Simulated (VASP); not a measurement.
# Sr3Hg (Pm-3m) in VASP: further runs

Runs on Sr3Hg. Level: PBEsol. Tasks: single point.

Program: VASP 6.6.1. These are calculated values, not measurements. Logs are shortened: lines on timing, memory, paths and dates and some standing lists are left out, and cuts for length are marked.

## 1. The cell of the first run

The structure is cubic, space group Pm-3m (No. 221). Conventional cell: a = 5.320 Å, b = 5.320 Å, c = 5.320 Å, α = 90.00°, β = 90.00°, γ = 90.00°. Within 4.9 Å of Sr (site symmetry 4/mmm) lie 8 Sr at 3.76 Å and 4 Hg at 3.76 Å. Hg (site symmetry m-3m) has 12 Sr at 3.76 Å within 4.9 Å.

## 2. Single point, PBEsol (strained)

File INCAR:

```
  ALGO = Fast
  EDIFF = 1E-7
  ENCUT = 520
  GGA = PS
  ISIF = 2
  ISMEAR = 0
  LASPH = T
  LCHARG = F
  LREAL = F
  LWAVE = F
  NBANDS = 29
  NELM = 80
  PREC = Accurate
  SIGMA = 0.1
```

File KPOINTS:

```
k-points
0
Gamma
  8 8 8
```

File POSCAR:

```
Sr3Hg
1.0
    5.3199347400      0.0000000000      0.0000000000
    0.0000000000      5.3199347400      0.0000000000
    0.0000000000      0.0000000000      5.3199347400
Sr Hg
3 1
Direct
    0.5000000000      0.5000000000      0.0000000000
    0.5000000000      0.0000000000      0.5000000000
    0.0000000000      0.5000000000      0.5000000000
    0.0000000000      0.0000000000      0.0000000000
```

Potentials or basis: VASP PAW PBE potentials, release 64 (Sr_sv, Hg).

Started as:

```console
$ cat potpaw_PBE.64/Sr_sv/POTCAR potpaw_PBE.64/Hg/POTCAR > POTCAR
$ mpirun -np 1 vasp_std > vasp.out
```

OUTCAR:

```text
EDIFF = 1E-7
   ENCUT = 520
   GGA = PS
   ISIF = 2
   ISMEAR = 0
   LASPH = T
   LREAL = F
   NELM = 80
   PREC = Accurate

 ion  position               nearest neighbor table
   1  0.500  0.500  0.000-   2 3.76   3 3.76   4 3.76   2 3.76   3 3.76   2 3.76   4 3.76   2 3.76
                             3 3.76   4 3.76   3 3.76   4 3.76
   2  0.500  0.000  0.500-   1 3.76   3 3.76   4 3.76   1 3.76   4 3.76   1 3.76   3 3.76   1 3.76
                             3 3.76   4 3.76   4 3.76   3 3.76
   3  0.000  0.500  0.500-   1 3.76   2 3.76   4 3.76   1 3.76   4 3.76   2 3.76   4 3.76   4 3.76
                             1 3.76   2 3.76   1 3.76   2 3.76
   4  0.000  0.000  0.000-   1 3.76   2 3.76   3 3.76   2 3.76   3 3.76   1 3.76   3 3.76   3 3.76
                             1 3.76   2 3.76   2 3.76   1 3.76

  LATTYP: Found a simple cubic cell.
 ALAT       =     5.3199347400

  Lattice vectors:

 A1 = (   5.3199347400,   0.0000000000,   0.0000000000)
 A2 = (   0.0000000000,   5.3199347400,   0.0000000000)
 A3 = (   0.0000000000,   0.0000000000,   5.3199347400)

Analysis of symmetry for initial positions (statically):
=====================================================================
 Subroutine PRICEL returns:
 Original cell was already a primitive cell.

 Routine SETGRP: Setting up the symmetry group for a
 simple cubic supercell.

 Subroutine GETGRP returns: Found 48 space group operations
 (whereof 48 operations were pure point group operations)
 out of a pool of 48 trial point group operations.

The static configuration has the point symmetry O_h .

Analysis of symmetry for dynamics (positions and initial velocities):
=====================================================================
 Subroutine PRICEL returns:
 Original cell was already a primitive cell.

 Routine SETGRP: Setting up the symmetry group for a
 simple cubic supercell.

 Subroutine GETGRP returns: Found 48 space group operations
 (whereof 48 operations were pure point group operations)
 out of a pool of 48 trial point group operations.

The dynamic configuration has the point symmetry O_h .

 Subroutine INISYM returns: Found 48 space group operations
 (whereof 48 operations are pure point group operations),
 and found     1 'primitive' translations

----------------------------------------------------------------------------------------

                                     Primitive cell

  volume of cell :     150.5632

  direct lattice vectors                    reciprocal lattice vectors
     5.319934740  0.000000000  0.000000000     0.187972231  0.000000000  0.000000000
     0.000000000  5.319934740  0.000000000     0.000000000  0.187972231  0.000000000
     0.000000000  0.000000000  5.319934740     0.000000000  0.000000000  0.187972231

  length of vectors
     5.319934740  5.319934740  5.319934740     0.187972231  0.187972231  0.187972231

  position of ions in fractional coordinates (direct lattice)
     0.500000000  0.500000000  0.000000000
     0.500000000  0.000000000  0.500000000
     0.000000000  0.500000000  0.500000000
     0.000000000  0.000000000  0.000000000

  ion indices of the primitive-cell ions
   primitive index   ion index
                 1           1
                 2           2
                 3           3
                 4           4

----------------------------------------------------------------------------------------

 KPOINTS: k-points

Automatic generation of k-mesh.
 Grid dimensions read from file:
 generate k-points for:    8    8    8

 Generating k-lattice:

  Cartesian coordinates                     Fractional coordinates (reciprocal lattice)
     0.023496529  0.000000000  0.000000000     0.125000000  0.000000000  0.000000000
     0.000000000  0.023496529  0.000000000     0.000000000  0.125000000  0.000000000
     0.000000000  0.000000000  0.023496529     0.000000000  0.000000000  0.125000000

  Length of vectors
     0.023496529  0.023496529  0.023496529

  Shift w.r.t. Gamma in fractional coordinates (k-lattice)
     0.000000000  0.000000000  0.000000000

 Subroutine IBZKPT returns following result:
 ===========================================

 Found     35 irreducible k-points:

 Following reciprocal coordinates:
            Coordinates               Weight
  0.000000  0.000000  0.000000      1.000000
  0.125000  0.000000  0.000000      6.000000
  0.250000  0.000000  0.000000      6.000000
  0.375000  0.000000  0.000000      6.000000
  0.500000  0.000000  0.000000      3.000000
  0.125000  0.125000  0.000000     12.000000
[... 16 lines left out ...]
  0.375000  0.375000  0.125000     24.000000
  0.500000  0.375000  0.125000     24.000000
 [... further k-points ...]
   k-points           NKPTS =     35   k-points in BZ     NKDIM =     35   number of bands    NBANDS=     29
   number of dos      NEDOS =    301   number of ions     NIONS =      4
   total plane-waves  NPLWV =  64000
[... 35 lines left out ...]
     AMIX_MAG =   1.60;   BMIX_MAG =  1.00
  volume/ion in A,a.u.               =      37.64       254.01
  Fermi-wavevector in a.u.,A,eV,Ry     =   1.069674  2.021392 15.567833  1.144203
  Thomas-Fermi vector in A             =   2.205361
   LORBIT       =      0    0 simple, 1 ext, 2 COOP (PROOUT), +10 PAW based schemes
   GGA     = PS    functional components
   LHFCALC =     F    Hartree Fock is set to
   AEXX    =    0.0000 exact exchange contribution
   IVDW    =     0    specifies the selected vdW correction
   LEPSILON=     F    determine dielectric tensor
   LRPA    =     F    only Hartree local field effects (RPA)
 non-spin polarized calculation
 RMM-DIIS sequential band-by-band and
 Gauss-broadening in eV      SIGMA  =   0.10
  energy-cutoff  :      520.00
  volume of cell :      150.56
 maximum number of plane-waves:      4076
 NGX is ok and might be reduce to    40
   NGX = 19   NGY = 19   NGZ = 19

 number of electron      42.0000003 magnetization

 Free energy of the ion-electron system (eV)
  ---------------------------------------------------
  ext. energy  EPLUGINS =         0.00000000
  ---------------------------------------------------
  free energy    TOTEN  =        -6.58199354 eV

  energy without entropy =       -6.54450149  energy(sigma->0) =       -6.56324752

 E-fermi :   2.3892     XC(G=0):  -8.7247

 val. band max:        2.3764473798   @ k =   0.5000   0.5000   0.3750
 cond. band min:       2.4060607034   @ k =   0.2500   0.1250   0.1250
 fundamental gap:      0.0296133236
 Fermi energy:         2.3891502987

 k-point     1 :       0.0000    0.0000    0.0000
  band No.  band energies     occupation
      1     -33.7073      2.00000
      2     -33.6326      2.00000
      3     -33.6326      2.00000
      4     -15.9506      2.00000
      5     -15.9506      2.00000
      6     -15.9506      2.00000
[... 21 lines left out ...]
     28       5.3333      0.00000
     29       6.4748      0.00000

 k-point     2 :       0.1250    0.0000    0.0000
  band No.  band energies     occupation
      1     -33.7048      2.00000
      2     -33.6351      2.00000
      3     -33.6326      2.00000
      4     -15.9410      2.00000
      5     -15.9410      2.00000
      6     -15.9363      2.00000
[... 21 lines left out ...]
     28       5.5093      0.00000
     29       6.3403      0.00000

 k-point     3 :       0.2500    0.0000    0.0000
  band No.  band energies     occupation
      1     -33.6978      2.00000
      2     -33.6421      2.00000
      3     -33.6325      2.00000
      4     -15.9151      2.00000
      5     -15.9151      2.00000
      6     -15.8947      2.00000
[... 21 lines left out ...]
     28       5.3127      0.00000
     29       6.0113      0.00000

 k-point     4 :       0.3750    0.0000    0.0000
  band No.  band energies     occupation
      1     -33.6883      2.00000
      2     -33.6516      2.00000
      3     -33.6324      2.00000
      4     -15.8832      2.00000
      5     -15.8832      2.00000
      6     -15.8304      2.00000
[... 597 lines left out ...]
     28       5.4307      0.00000
     29       5.6653      0.00000

 k-point    23 :       0.3750    0.3750    0.1250
  band No.  band energies     occupation
      1     -33.6717      2.00000
      2     -33.6536      2.00000
      3     -33.6465      2.00000
      4     -15.9624      2.00000
      5     -15.8804      2.00000
      6     -15.7888      2.00000
[... 21 lines left out ...]
     28       5.4654      0.00000
     29       5.9870      0.00000

 k-point    24 :       0.5000    0.3750    0.1250
  band No.  band energies     occupation
      1     -33.6661      2.00000
      2     -33.6572      2.00000
      3     -33.6484      2.00000
      4     -15.9601      2.00000
      5     -15.9011      2.00000
      6     -15.7897      2.00000
[... 21 lines left out ...]
     28       5.5049      0.00000
     29       5.7262      0.00000

 [... further k-points ...]

------------------------ aborting loop because EDIFF is reached ----------------------------------------

  FORCE on cell =-STRESS in cart. coord.  units (eV):
  Direction    XX          YY          ZZ          XY          YZ          ZX
  --------------------------------------------------------------------------------------
  -------------------------------------------------------------------------------------
  Total        0.4129175      0.4129175      0.4129175      0.0000000      0.0000000      0.0000000
  in kB        4.3939487      4.3939487      4.3939487      0.0000000      0.0000000      0.0000000
  external PRESSURE =       4.3939487 kB  Pullay stress =       0.0000000 kB

 VOLUME and BASIS-vectors are now :
 -----------------------------------------------------------------------------
  energy-cutoff  :      520.00
  volume of cell :      150.56
      direct lattice vectors                 reciprocal lattice vectors
     5.319934740  0.000000000  0.000000000     0.187972231  0.000000000  0.000000000
     0.000000000  5.319934740  0.000000000     0.000000000  0.187972231  0.000000000
     0.000000000  0.000000000  5.319934740     0.000000000  0.000000000  0.187972231

 POSITION                                       TOTAL-FORCE (eV/Angst)
 -----------------------------------------------------------------------------------
      2.65997      2.65997      0.00000         0.000000      0.000000      0.000000
      2.65997      0.00000      2.65997         0.000000      0.000000      0.000000
      0.00000      2.65997      2.65997         0.000000      0.000000      0.000000
      0.00000      0.00000      0.00000         0.000000      0.000000      0.000000
 -----------------------------------------------------------------------------------
    total drift:                                0.000000     -0.000000     -0.000000

  FREE ENERGIE OF THE ION-ELECTRON SYSTEM (eV)
  ---------------------------------------------------
  free  energy   TOTEN  =        -6.5819935400 eV

  energy  without entropy=       -6.5445014914  energy(sigma->0) =       -6.56324752
```

Run time: 5.5 min. Hardware: 1 thread of Oxide Virtual Turin-like, shared host; peak memory 0.29 GiB.

What came out:

```yaml
Free_energy: -6.5820 eV
Pressure: 0.4 GPa
Band_gap_on_the_k_mesh: zero (bands 21 and 22 overlap by 0.51 eV)
```

Levels at points of the mesh, in eV from the Fermi level:
| k point | band 17 | band 18 | band 19 | band 20 | band 21 | band 22 | band 23 | band 24 | band 25 | band 26 |
| --- | --- | --- | --- | --- | --- | --- | --- | --- | --- | --- |
| (0.00, 0.00, 0.00) | -6.83 | -5.65 | -1.90 | 0.32 | 0.32 | 0.82 | 0.82 | 0.82 | 1.23 | 1.23 |
| (0.50, 0.00, 0.00) | -6.79 | -4.82 | -2.64 | -0.39 | 0.22 | 0.22 | 1.08 | 1.48 | 1.84 | 1.92 |
| (0.50, 0.50, 0.00) | -6.75 | -4.48 | -1.55 | -1.55 | -0.55 | 0.08 | 1.17 | 1.31 | 1.31 | 2.24 |
| (0.50, 0.50, 0.50) | -6.76 | -4.60 | -0.48 | -0.48 | -0.48 | -0.03 | -0.03 | -0.03 | 1.02 | 2.60 |

Caveat: the cell differs from its parent crystal (strained); the PAW data sets were made with another functional, which shifts forces and pressure a little; spin-orbit coupling is left out, which moves the levels of the heavy elements.

## 3. Single point, PBEsol (strained)

File INCAR:

```
PREC = Accurate
ENCUT = 520
EDIFF = 1E-7
ISMEAR = 0
SIGMA = 0.1
LREAL = F
LASPH = T
NELM = 60
ALGO = Fast
ISIF = 2
LWAVE = F
LCHARG = F
GGA = PS
NBANDS = 29
```

File KPOINTS:

```
Automatic mesh
0
Gamma
  8 8 8
```

File POSCAR:

```
Sr3Hg
1.0
    5.4455208800      0.0000000000      0.0000000000
    0.0000000000      5.4455208800      0.0000000000
    0.0000000000      0.0000000000      5.4455208800
Sr Hg
3 1
Direct
    0.5000000000      0.5000000000      0.0000000000
    0.5000000000      0.0000000000      0.5000000000
    0.0000000000      0.5000000000      0.5000000000
    0.0000000000      0.0000000000      0.0000000000
```

Potentials or basis: VASP PAW PBE potentials, release 64 (Sr_sv, Hg).

Started as:

```console
$ cat potpaw_PBE.64/Sr_sv/POTCAR potpaw_PBE.64/Hg/POTCAR > POTCAR
$ mpirun -np 1 vasp_std > vasp.out
```

Wall time 8 min (1 thread of Oxide Virtual Turin-like, shared host); peak memory 0.32 GiB.

Results (log left out):

```
Free energy            : -6.5736 eV
Pressure               : -0.7 GPa
Band gap on the k mesh : zero (bands 21 and 22 overlap by 0.54 eV)
```

Levels at points of the mesh, in eV from the Fermi level:
| k point | band 18 | band 19 | band 20 | band 21 | band 22 | band 23 | band 24 | band 25 |
| --- | --- | --- | --- | --- | --- | --- | --- | --- |
| (0.00, 0.00, 0.00) | -5.47 | -1.86 | 0.30 | 0.30 | 0.83 | 0.83 | 0.83 | 1.10 |
| (0.50, 0.00, 0.00) | -4.72 | -2.62 | -0.33 | 0.23 | 0.23 | 1.09 | 1.41 | 1.52 |
| (0.50, 0.50, 0.00) | -4.39 | -1.54 | -1.54 | -0.70 | 0.15 | 1.09 | 1.29 | 1.29 |
| (0.50, 0.50, 0.50) | -4.47 | -0.52 | -0.52 | -0.52 | -0.09 | -0.09 | -0.09 | 0.78 |

Caveat: the cell differs from its parent crystal (strained); the PAW data sets were made with another functional, which shifts forces and pressure a little; spin-orbit coupling is left out, which moves the levels of the heavy elements.

## 4. Single point, PBEsol (strained)

File INCAR:

```
PREC     = Accurate       # precision mode
ENCUT    = 520            # plane-wave cutoff, eV
EDIFF    = 1E-7           # SCF threshold, eV
ISMEAR   = 0              # smearing method
SIGMA    = 0.1            # smearing width, eV
LREAL    = False          # projectors in reciprocal space
LASPH    = True           # aspherical terms in the spheres
NELM     = 60             # most SCF steps
ALGO     = Fast           # electronic algorithm
ISIF     = 2              # what is computed and relaxed
LWAVE    = False          # write WAVECAR
LCHARG   = False          # write CHGCAR
GGA      = PS             # functional
NBANDS   = 29             # bands
```

KPOINTS is that of step 3.

File POSCAR:

```
Sr3Hg
1.0
    5.4718730200      0.0000000000      0.0000000000
    0.0000000000      5.4718730200      0.0000000000
    0.0000000000      0.0000000000      5.4718730200
Sr Hg
3 1
Direct
    0.5000000000      0.5000000000      0.0000000000
    0.5000000000      0.0000000000      0.5000000000
    0.0000000000      0.5000000000      0.5000000000
    0.0000000000      0.0000000000      0.0000000000
```

Started as:

```console
$ cat potpaw_PBE.64/Sr_sv/POTCAR potpaw_PBE.64/Hg/POTCAR > POTCAR
$ mpirun -np 1 vasp_std > vasp.out
```

Wall time 6.5 min (1 thread of Oxide Virtual Turin-like, shared host); peak memory 0.32 GiB.

The run converged. Its results:

```yaml
Free_energy: -6.5628 eV
Pressure: -0.9 GPa
Band_gap_on_the_k_mesh: zero (bands 21 and 22 overlap by 0.55 eV)
```

Levels at points of the mesh, in eV from the Fermi level:
| k point | band 18 | band 19 | band 20 | band 21 | band 22 | band 23 | band 24 | band 25 |
| --- | --- | --- | --- | --- | --- | --- | --- | --- |
| (0.00, 0.00, 0.00) | -5.43 | -1.85 | 0.30 | 0.30 | 0.83 | 0.83 | 0.83 | 1.07 |
| (0.50, 0.00, 0.00) | -4.70 | -2.62 | -0.31 | 0.24 | 0.24 | 1.09 | 1.39 | 1.46 |
| (0.50, 0.50, 0.00) | -4.37 | -1.54 | -1.54 | -0.73 | 0.17 | 1.08 | 1.28 | 1.28 |
| (0.50, 0.50, 0.50) | -4.44 | -0.53 | -0.53 | -0.53 | -0.10 | -0.10 | -0.10 | 0.73 |

Caveat: the cell differs from its parent crystal (strained); the PAW data sets were made with another functional, which shifts forces and pressure a little; spin-orbit coupling is left out, which moves the levels of the heavy elements.

## 5. Single point, PBEsol (strained)

File INCAR:

```
SYSTEM = Sr3Hg
ALGO = Fast
EDIFF = 1E-6
ENCUT = 520
GGA = PS
ISIF = 2
ISMEAR = 0
LASPH = .True.
LCHARG = .False.
LREAL = .False.
LWAVE = .False.
NBANDS = 29
NELM = 80
PREC = Accurate
SIGMA = 0.1
```

File KPOINTS:

```
k-points
0
Gamma
  8 8 8
  0 0 0
```

File POSCAR:

```
Sr3Hg
1.0
    5.6776181800      0.0000000000      0.0000000000
    0.0000000000      5.6776181800      0.0000000000
    0.0000000000      0.0000000000      5.6776181800
Sr Hg
3 1
Direct
    0.5000000000      0.5000000000      0.0000000000
    0.5000000000      0.0000000000      0.5000000000
    0.0000000000      0.5000000000      0.5000000000
    0.0000000000      0.0000000000      0.0000000000
```

Started as:

```console
$ cat potpaw_PBE.64/Sr_sv/POTCAR potpaw_PBE.64/Hg/POTCAR > POTCAR
$ mpirun -np 1 vasp_std > vasp.out
```

Run time: 4.6 min. Hardware: 1 thread of Oxide Virtual Turin-like, shared host; peak memory 0.33 GiB.

Results (log left out):

```yaml
Free_energy: -6.3893 eV
Pressure: -2.0 GPa
Band_gap_on_the_k_mesh: zero (bands 21 and 22 overlap by 0.61 eV)
```

Levels at points of the mesh, in eV from the Fermi level:
| k point | band 17 | band 18 | band 19 | band 20 | band 21 | band 22 | band 23 | band 24 | band 25 | band 26 |
| --- | --- | --- | --- | --- | --- | --- | --- | --- | --- | --- |
| (0.00, 0.00, 0.00) | -6.65 | -5.17 | -1.82 | 0.28 | 0.28 | 0.84 | 0.84 | 0.84 | 0.90 | 0.90 |
| (0.50, 0.00, 0.00) | -6.62 | -4.54 | -2.57 | -0.22 | 0.26 | 0.26 | 1.00 | 1.09 | 1.28 | 1.51 |
| (0.50, 0.50, 0.00) | -6.60 | -4.24 | -1.52 | -1.52 | -0.91 | 0.27 | 0.97 | 1.24 | 1.24 | 1.89 |
| (0.50, 0.50, 0.50) | -6.61 | -4.25 | -0.59 | -0.59 | -0.59 | -0.16 | -0.16 | -0.16 | 0.42 | 2.35 |

Caveat: the cell differs from its parent crystal (strained); the PAW data sets were made with another functional, which shifts forces and pressure a little; spin-orbit coupling is left out, which moves the levels of the heavy elements.

## 6. The runs side by side

| cell | further INCAR settings | gap on the mesh (eV) | pressure (GPa) |
| --- | --- | --- | --- |
| a = 5.320 Å, 4 atoms | ALGO = Fast; EDIFF = 1e-07; NBANDS = 29 | none | 0.4 |
| a = 5.446 Å, 4 atoms | ALGO = Fast; EDIFF = 1e-07; NBANDS = 29 | none | -0.7 |
| a = 5.472 Å, 4 atoms | ALGO = Fast; EDIFF = 1e-07; NBANDS = 29 | none | -0.9 |
| a = 5.678 Å, 4 atoms | ALGO = Fast; EDIFF = 1e-06; NBANDS = 29 | none | -2.0 |

Alike in all rows: task single point; level PBEsol; potentials or basis VASP PAW PBE potentials, release 64 (Sr_sv, Hg); no spin polarisation; k mesh 8 × 8 × 8; cutoff (eV) 520; smearing gaussian 0.1 eV.

Caveats: the PAW data sets were made with another functional, which shifts forces and pressure a little; spin-orbit coupling is left out, which moves the levels of the heavy elements.

Absolute energies hang on the potentials; compare differences alone.

The gap in the log of VASP goes by the Fermi energy; the results here count the filled bands.